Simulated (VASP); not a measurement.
# What goes wrong when the gap of ZrS2 is computed with a bad input, part 2 of 2

Aim: see how common mistakes in a band-structure run show up, on ZrS2. The starting structure is a cell with measured lattice constants from the literature and the atomic positions of a computed structure of the Materials Project. Cell and atoms stay as given unless a step says otherwise.

VASP 6.6.1.

Results so far: reference 0.892 eV; a k mesh far too coarse and no band path 1.057 eV.

### Step 6. Bands with one electron missing

Level of this step: LDA; plane waves and PAW (Zr_sv, S) (VASP).

A slip made on purpose: one electron missing. Against step 2 the input has NELECT = 23 (also changed: NELM).

INCAR reads:

```
SYSTEM = ZrS2
PREC = Accurate
ENCUT = 350
EDIFF = 1E-06
NELM = 60
ISMEAR = 0
SIGMA = 0.03
LREAL = .FALSE.
ALGO = Normal
GGA = CA
NBANDS = 25
LORBIT = 11
LWAVE = .FALSE.
LCHARG = .FALSE.
KPAR = 4
NELECT = 23
```

POSCAR reads:

```
ZrS2
1.0
    3.6614999931      0.0000000000      0.0000000000
   -1.8307499965      3.1709520100      0.0000000000
    0.0000000000      0.0000000000      5.8270000000
Zr S
1 2
Direct
    0.0000000000      0.0000000000      0.0000000000
    0.3333333333      0.6666666667      0.2379099700
    0.6666666667      0.3333333333      0.7620900300
```

KPOINTS reads:

```
Automatic mesh
0
Gamma
8 8 4
0 0 0
```

KPOINTS_OPT reads:

```
Line mode
10
Line-mode
Reciprocal
  0.00000000   0.00000000   0.00000000 GAMMA
  0.50000000   0.00000000   0.00000000 M

  0.50000000   0.00000000   0.00000000 M
  0.33333333   0.33333333   0.00000000 K

  0.33333333   0.33333333   0.00000000 K
  0.00000000   0.00000000   0.00000000 GAMMA

  0.00000000   0.00000000   0.00000000 GAMMA
  0.00000000   0.00000000   0.50000000 A

  0.00000000   0.00000000   0.50000000 A
  0.50000000   0.00000000   0.50000000 L

  0.50000000   0.00000000   0.50000000 L
  0.33333333   0.33333333   0.50000000 H

  0.33333333   0.33333333   0.50000000 H
  0.00000000   0.00000000   0.50000000 A

  0.50000000   0.00000000   0.50000000 L
  0.50000000   0.00000000   0.00000000 M

  0.33333333   0.33333333   0.00000000 K
  0.33333333   0.33333333   0.50000000 H
```

The projector-augmented-wave data sets are Zr_sv and S (LDA family, release 64).

Started as:

```bash
$ mpirun -np 4 vasp_std
```

Output:

```text
[... set-up lines as in an earlier step ...]
 entering main loop
       N       E                     dE             d eps       ncg     rms          rms(c)
DAV:   1     0.108790339917E+03    0.10879E+03   -0.85368E+03  1750   0.615E+02
DAV:   2    -0.220647802043E+02   -0.13086E+03   -0.12655E+03  2203   0.190E+02
DAV:   3    -0.285215282184E+02   -0.64567E+01   -0.63811E+01  2779   0.368E+01
DAV:   4    -0.286436779484E+02   -0.12215E+00   -0.12203E+00  2395   0.457E+00
DAV:   5    -0.286455081383E+02   -0.18302E-02   -0.18301E-02  2479   0.528E-01BRMIX: very serious problems
 the old and the new charge density differ
 old charge density:    24.00000 new   23.00000
BRMIX: very serious problems
 the old and the new charge density differ
 old charge density:    24.00000 new   23.00000
BRMIX: very serious problems
 the old and the new charge density differ
 old charge density:    24.00000 new   23.00000
BRMIX: very serious problems
 the old and the new charge density differ
 old charge density:    24.00000 new   23.00000
    0.171E+01
[...]
DAV:  13    -0.272659637707E+02   -0.11685E-06   -0.41066E-06  2238   0.977E-03
   1 F= -.27265964E+02 E0= -.27265234E+02  d E =-.146022E-02
 Start KPOINTS_OPT (optional k-point list driver)
k-point batch [1-35\90]
       N       E                     dE             ncg
DAV:   1    -0.350279204323E+04   -0.16459E+05     1790
DAV:   2    -0.793630165498E+04   -0.44335E+04     2145
DAV:   3    -0.815159365045E+04   -0.21529E+03     2680
DAV:   4    -0.815651233991E+04   -0.49187E+01     2386
DAV:   5    -0.815660456877E+04   -0.92229E-01     2409
DAV:   6    -0.815660615677E+04   -0.15880E-02     2444
DAV:   7    -0.815660618432E+04   -0.27554E-04     2320
DAV:   8    -0.815660618541E+04   -0.10885E-05     1643
DAV:   9    -0.815660618544E+04   -0.28624E-07     1586
[...]
k-point batch [71-90\90]
       N       E                     dE             ncg
DAV:   1     0.566521159091E+04   -0.15298E+05     1024
DAV:   2     0.329430449175E+04   -0.23709E+04     1237
DAV:   3     0.318203047145E+04   -0.11227E+03     1565
DAV:   4     0.317901191178E+04   -0.30186E+01     1327
DAV:   5     0.317896542795E+04   -0.46484E-01     1381
DAV:   6     0.317896483543E+04   -0.59253E-03     1383
DAV:   7     0.317896482468E+04   -0.10743E-04     1277
DAV:   8     0.317896482447E+04   -0.21011E-06      917
```

Elapsed: 7 s, on 4 MPI ranks of Intel Xeon 6975P-C (Granite Rapids), shared host; peak memory 0.63 GiB.

OUTCAR, selected parts (step 6):

```text
  Total       -9.6215493     -9.6215493    -11.2544508     -0.0000000      0.0000000      0.0000000
  in kB     -227.8567327   -227.8567327   -266.5269710     -0.0000000      0.0000000      0.0000000
  external PRESSURE =    -240.7468121 kB  Pullay stress =       0.0000000 kB

 POSITION                                       TOTAL-FORCE (eV/Angst)
 -----------------------------------------------------------------------------------
      0.00000      0.00000      0.00000         0.000000      0.000000      0.000000
     -0.00000      2.11397      1.38630         0.000000      0.000000      0.526880
      1.83075      1.05698      4.44070        -0.000000     -0.000000     -0.526880
 -----------------------------------------------------------------------------------
    total drift:                               -0.000000      0.000000      0.000000

  FREE ENERGIE OF THE ION-ELECTRON SYSTEM (eV)
  ---------------------------------------------------
  free  energy   TOTEN  =       -27.2659637707 eV

  energy  without entropy=      -27.2645035482  energy(sigma->0) =      -27.26523366

[... 2 parts as in an earlier step ...]

[... 1 further part left out ...]
[key lines of the parts left out:]
E-fermi :   3.5512
```

With one electron missing there is no gap to read, since by its occupations the run counts as a metal (its levels may still leave one).

### Step 7. The runs compared

```tsv
run	ended	gap (eV)	change (eV)	core minutes
reference	converged	0.892	-	0.453
a hybrid's name typed into the meta-GGA tag	stopped by VASP	-	-	0.24
too few electronic steps	not converged	-	-	0.227
a k mesh far too coarse and no band path	converged	1.057	0.165	0.0933
one electron missing	converged	none	-	0.467
```

Core minutes are wall time times ranks of the run shown, on a shared host.

### Step 8. Results

| Quantity | Value |
| --- | --- |
| reference gap | 0.892 eV |
| gap with a k mesh far too coarse and no band path | 1.057 eV |
| gap with one electron missing | none to read from the occupations |
| run with a hybrid's name typed into the meta-GGA tag | stopped by VASP |
| run with too few electronic steps | not converged |

**Reading.** VASP stopped by itself in the run with a hybrid's name typed into the meta-GGA tag. The run with too few electronic steps didn't converge. Finished, but with signs in the output that stand out against the reference: a k mesh far too coarse and no band path, with the gap changed by +0.17 eV (signs: a stress that differs by up to 1.4 GPa); one electron missing, with no gap to read, since by its occupations the run counts as a metal (its levels may still leave one) (signs: a warning on the charge density and a stress of up to 26.7 GPa). Further runs on this material are not shown.

[Lines on the potential files, build, host, timing and source positions are cut from VASP's logs without a mark.]

[Logs are printed without paths, hosts, clocks, repeated set-up lines and the standing remarks that a program may print on its own settings, such as how far it seeks lower states.]

[Hosts, paths, dates, database ids (printed as entryN), source tags and the programs' standing remarks are cut or masked in the printed files.]
